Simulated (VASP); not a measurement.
# TiHg (P4/mmm) in VASP: notebook, part 2 of 2

VASP 6.6.1. The steps go on from the part before.

## 3. Single point, PBEsol (strain +0.050 along x and y, -0.025 along z)

File INCAR:

```
  ALGO = Fast
  EDIFF = 1E-6
  ENCUT = 520
  GGA = PS
  ISIF = 2
  ISMEAR = 0
  LASPH = T
  LCHARG = T
  LELF = T
  LREAL = F
  LVHAR = T
  LWAVE = F
  NBANDS = 19
  NELM = 80
  PREC = Accurate
  SIGMA = 0.15
```

File KPOINTS:

```
k-points
0
Gamma
  16 16 12
```

File POSCAR:

```
TiHg
1.0
    3.1594500000      0.0000000000      0.0000000000
    0.0000000000      3.1594500000      0.0000000000
    0.0000000000      0.0000000000      3.9399750000
Ti Hg
1 1
Direct
    0.5000000000      0.5000000000      0.5000000000
    0.0000000000      0.0000000000      0.0000000000
```

Potentials or basis: VASP PAW PBE potentials, release 64 (Ti_sv, Hg).

The run is started by

```bash
$ cat potpaw_PBE.64/Ti_sv/POTCAR potpaw_PBE.64/Hg/POTCAR > POTCAR
$ mpirun -np 1 vasp_std > vasp.out
```

OUTCAR:

```text
EDIFF = 1E-6
   ENCUT = 520
   GGA = PS
   ISIF = 2
   ISMEAR = 0
   LASPH = T
   LREAL = F
   NELM = 80
   PREC = Accurate

 ion  position               nearest neighbor table
   1  0.500  0.500  0.500-   2 2.98   2 2.98   2 2.98   2 2.98   2 2.98   2 2.98   2 2.98   2 2.98

   2  0.000  0.000  0.000-   1 2.98   1 2.98   1 2.98   1 2.98   1 2.98   1 2.98   1 2.98   1 2.98

  LATTYP: Found a simple tetragonal cell.
 ALAT       =     3.1594500000
 C/A-ratio  =     1.2470445805

  Lattice vectors:

 A1 = (   3.1594500000,   0.0000000000,   0.0000000000)
 A2 = (   0.0000000000,   3.1594500000,   0.0000000000)
 A3 = (   0.0000000000,   0.0000000000,   3.9399750000)

Analysis of symmetry for initial positions (statically):
=====================================================================
 Subroutine PRICEL returns:
 Original cell was already a primitive cell.

 Routine SETGRP: Setting up the symmetry group for a
 simple tetragonal supercell.

 Subroutine GETGRP returns: Found 16 space group operations
 (whereof 16 operations were pure point group operations)
[... 162 lines left out ...]
  free energy    TOTEN  =        -9.05052441 eV

  energy without entropy =       -9.01507093  energy(sigma->0) =       -9.03279767

 E-fermi :   5.5864     XC(G=0): -11.5698

 val. band max:        5.5861866204   @ k =   0.4375   0.0625   0.3333
 cond. band min:       5.5867001089   @ k =   0.4375   0.2500   0.0833
 fundamental gap:      0.0005134885
 Fermi energy:         5.5864411498

 k-point     1 :       0.0000    0.0000    0.0000
  band No.  band energies     occupation
      1     -51.4427      2.00000
      2     -27.8916      2.00000
      3     -27.6472      2.00000
      4     -27.6472      2.00000
      5      -3.2476      2.00000
      6      -2.4669      2.00000
[... 505 lines left out ...]
      6      -1.9013      2.00000
[... 11 lines left out ...]
     18      14.4353      0.00000
     19      15.5238      0.00000

 [... further k-points ...]

------------------------ aborting loop because EDIFF is reached ----------------------------------------

  FORCE on cell =-STRESS in cart. coord.  units (eV):
  Direction    XX          YY          ZZ          XY          YZ          ZX
  --------------------------------------------------------------------------------------
  -------------------------------------------------------------------------------------
  Total       -2.3499464     -2.3499464     -1.8489792      0.0000000     -0.0000000      0.0000000
  in kB      -95.7308926    -95.7308926    -75.3227486      0.0000000     -0.0000000      0.0000000
  external PRESSURE =     -88.9281779 kB  Pullay stress =       0.0000000 kB

 VOLUME and BASIS-vectors are now :
 -----------------------------------------------------------------------------
  energy-cutoff  :      520.00
  volume of cell :       39.33
      direct lattice vectors                 reciprocal lattice vectors
     3.159450000  0.000000000  0.000000000     0.316510785  0.000000000  0.000000000
     0.000000000  3.159450000  0.000000000     0.000000000  0.316510785  0.000000000
     0.000000000  0.000000000  3.939975000     0.000000000  0.000000000  0.253808717

 POSITION                                       TOTAL-FORCE (eV/Angst)
 -----------------------------------------------------------------------------------
      1.57973      1.57973      1.96999         0.000000      0.000000      0.000000
      0.00000      0.00000      0.00000         0.000000      0.000000      0.000000
 -----------------------------------------------------------------------------------
    total drift:                                0.000000      0.000000     -0.000000

  FREE ENERGIE OF THE ION-ELECTRON SYSTEM (eV)
  ---------------------------------------------------
  free  energy   TOTEN  =        -9.0505244080 eV

  energy  without entropy=       -9.0150709275  energy(sigma->0) =       -9.03279767
```

OSZICAR:

```text
N       E                     dE             d eps       ncg     rms          rms(c)
DAV:   1     0.235803892941E+03    0.23580E+03   -0.12928E+04 12050   0.144E+03
DAV:   2     0.557024089669E+01   -0.23023E+03   -0.22414E+03 12108   0.398E+02
DAV:   3    -0.100225387910E+02   -0.15593E+02   -0.15396E+02 19486   0.966E+01
[... 15 lines left out ...]
RMM:  19    -0.905051845370E+01   -0.28580E-05   -0.33941E-05 15411   0.330E-02    0.706E-03
RMM:  20    -0.905052126443E+01   -0.28107E-05   -0.25609E-05 12771   0.191E-02    0.858E-04
RMM:  21    -0.905052260330E+01   -0.13389E-05   -0.12528E-05 10944   0.125E-02    0.652E-04
RMM:  22    -0.905052371227E+01   -0.11090E-05   -0.11534E-05  9320   0.863E-03    0.256E-04
RMM:  23    -0.905052440797E+01   -0.69570E-06   -0.66542E-06  8872   0.747E-03
   1 F= -.90505244E+01 E0= -.90327977E+01  d E =-.354535E-01
```

Run time: 6.3 min. Hardware: 1 thread of Oxide Virtual Turin-like, shared host; peak memory 0.31 GiB.

What came out:

* Free energy: -9.0505 eV
* Pressure: -8.9 GPa
* Band gap on the k mesh: zero (bands 12 and 13 overlap by 0.93 eV)

Levels at points of the mesh, in eV from the Fermi level:
| k point | band 10 | band 11 | band 12 | band 13 | band 14 | band 15 |
| --- | --- | --- | --- | --- | --- | --- |
| (0.00, 0.00, 0.00) | -6.52 | -0.31 | -0.13 | 1.70 | 1.70 | 2.05 |
| (0.50, 0.00, 0.00) | -3.90 | -3.66 | -0.66 | -0.35 | 0.91 | 1.49 |
| (0.50, 0.50, 0.00) | -2.52 | -0.05 | -0.05 | 1.02 | 1.14 | 1.14 |
| (0.00, 0.00, 0.50) | -5.97 | -4.35 | -0.60 | 0.91 | 0.91 | 1.07 |
| (0.50, 0.00, 0.50) | -3.77 | -1.46 | -0.82 | -0.16 | 1.45 | 1.68 |
| (0.50, 0.50, 0.50) | -1.85 | -1.64 | -1.64 | 0.46 | 1.61 | 2.66 |

Caveat: the cell differs from its parent crystal (strain +0.050 along x and y, -0.025 along z); the cell stands under tension; the PAW data sets were made with another functional, which shifts forces and pressure a little; spin-orbit coupling is left out, which moves the levels of the heavy elements.

## 4. Single point, PBEsol (strain +0.025 along x and y, +0.025 along z)

File INCAR:

```
PREC = Accurate
ENCUT = 520
EDIFF = 1E-7
ISMEAR = 0
SIGMA = 0.15
LREAL = F
LASPH = T
NELM = 80
ALGO = Fast
ISIF = 2
LWAVE = F
LCHARG = F
GGA = PS
NBANDS = 19
```

File KPOINTS:

```
Automatic mesh
0
Gamma
  16 16 12
```

File POSCAR:

```
TiHg
1.0
    3.0842250000      0.0000000000      0.0000000000
    0.0000000000      3.0842250000      0.0000000000
    0.0000000000      0.0000000000      4.1420250000
Ti Hg
1 1
Direct
    0.5000000000      0.5000000000      0.5000000000
    0.0000000000      0.0000000000      0.0000000000
```

Potentials or basis: VASP PAW PBE potentials, release 64 (Ti_sv, Hg).

The run is started by

```bash
$ cat potpaw_PBE.64/Ti_sv/POTCAR potpaw_PBE.64/Hg/POTCAR > POTCAR
$ mpirun -np 1 vasp_std > vasp.out
```

OUTCAR:

```text
PREC = Accurate
   ENCUT = 520
   EDIFF = 1E-7
   ISMEAR = 0
   LREAL = F
   LASPH = T
   NELM = 80
   ISIF = 2
   GGA = PS

 ion  position               nearest neighbor table
   1  0.500  0.500  0.500-   2 3.01   2 3.01   2 3.01   2 3.01   2 3.01   2 3.01   2 3.01   2 3.01

   2  0.000  0.000  0.000-   1 3.01   1 3.01   1 3.01   1 3.01   1 3.01   1 3.01   1 3.01   1 3.01

  LATTYP: Found a simple tetragonal cell.
 ALAT       =     3.0842250000
 C/A-ratio  =     1.3429710867

[... 718 lines left out ...]

------------------------ aborting loop because EDIFF is reached ----------------------------------------

  FORCE on cell =-STRESS in cart. coord.  units (eV):
  Direction    XX          YY          ZZ          XY          YZ          ZX
  --------------------------------------------------------------------------------------
  -------------------------------------------------------------------------------------
  Total       -2.3015020     -2.3015020     -2.2592861      0.0000000      0.0000000      0.0000000
  in kB      -93.5873430    -93.5873430    -91.8706925      0.0000000      0.0000000      0.0000000
  external PRESSURE =     -93.0151262 kB  Pullay stress =       0.0000000 kB

 VOLUME and BASIS-vectors are now :
 -----------------------------------------------------------------------------
  energy-cutoff  :      520.00
  volume of cell :       39.40
      direct lattice vectors                 reciprocal lattice vectors
     3.084225000  0.000000000  0.000000000     0.324230560  0.000000000  0.000000000
     0.000000000  3.084225000  0.000000000     0.000000000  0.324230560  0.000000000
     0.000000000  0.000000000  4.142025000     0.000000000  0.000000000  0.241427804

 POSITION                                       TOTAL-FORCE (eV/Angst)
 -----------------------------------------------------------------------------------
      1.54211      1.54211      2.07101         0.000000      0.000000      0.000000
      0.00000      0.00000      0.00000         0.000000      0.000000      0.000000
 -----------------------------------------------------------------------------------
    total drift:                                0.000000      0.000000     -0.000000

  FREE ENERGIE OF THE ION-ELECTRON SYSTEM (eV)
  ---------------------------------------------------
  free  energy   TOTEN  =        -9.0615661161 eV

  energy  without entropy=       -9.0264917201  energy(sigma->0) =       -9.04402892
```

OSZICAR:

```text
N       E                     dE             d eps       ncg     rms          rms(c)
DAV:   1     0.235849041641E+03    0.23585E+03   -0.12917E+04 12058   0.144E+03
DAV:   2     0.567202398285E+01   -0.23018E+03   -0.22418E+03 12111   0.397E+02
DAV:   3    -0.100120907442E+02   -0.15684E+02   -0.15484E+02 19716   0.965E+01
[... 23 lines left out ...]
RMM:  27    -0.906156558856E+01   -0.21106E-06   -0.21414E-06  8794   0.347E-03    0.253E-04
RMM:  28    -0.906156578758E+01   -0.19902E-06   -0.20781E-06  8468   0.310E-03    0.340E-04
RMM:  29    -0.906156591693E+01   -0.12936E-06   -0.13156E-06  8165   0.282E-03    0.314E-04
RMM:  30    -0.906156604040E+01   -0.12347E-06   -0.12977E-06  7937   0.258E-03    0.325E-04
RMM:  31    -0.906156611610E+01   -0.75694E-07   -0.82447E-07  7427   0.229E-03
   1 F= -.90615661E+01 E0= -.90440289E+01  d E =-.350744E-01
```

Wall time 7.1 min (1 thread of Oxide Virtual Turin-like, shared host); peak memory 0.31 GiB.

What came out:

```yaml
Free_energy: -9.0616 eV
Pressure: -9.3 GPa
Band_gap_on_the_k_mesh: zero (bands 12 and 13 overlap by 0.92 eV)
```

Stress tensor (GPa, compression positive):
```
-9.36  0.00  0.00
 0.00 -9.36  0.00
 0.00  0.00 -9.19
```

Caveat: the cell differs from its parent crystal (strain +0.025 along x and y, +0.025 along z); the cell stands under tension; the PAW data sets were made with another functional, which shifts forces and pressure a little; spin-orbit coupling is left out, which moves the levels of the heavy elements.

## 5. Overview

| cell | further INCAR settings | gap on the mesh (eV) | pressure (GPa) |
| --- | --- | --- | --- |
| a = 3.084, b = 3.084, c = 4.041 Å, 2 atoms | ALGO = Fast; EDIFF = 1e-07; NBANDS = 19 | none | -7.2 |
| a = 3.159, b = 3.159, c = 3.940 Å, 2 atoms | ALGO = Fast; EDIFF = 1e-06; NBANDS = 19 | none | -8.9 |
| a = 3.084, b = 3.084, c = 4.142 Å, 2 atoms | ALGO = Fast; EDIFF = 1e-07; NBANDS = 19 | none | -9.3 |

Alike in all rows: task single point; level PBEsol; potentials or basis VASP PAW PBE potentials, release 64 (Ti_sv, Hg); no spin polarisation; k mesh 16 × 16 × 12; cutoff (eV) 520; smearing gaussian 0.15 eV.

Caveats: the cell stands under tension; the PAW data sets were made with another functional, which shifts forces and pressure a little; spin-orbit coupling is left out, which moves the levels of the heavy elements.

Total energies depend on the potentials used, so only differences within one code and one set of settings carry meaning.
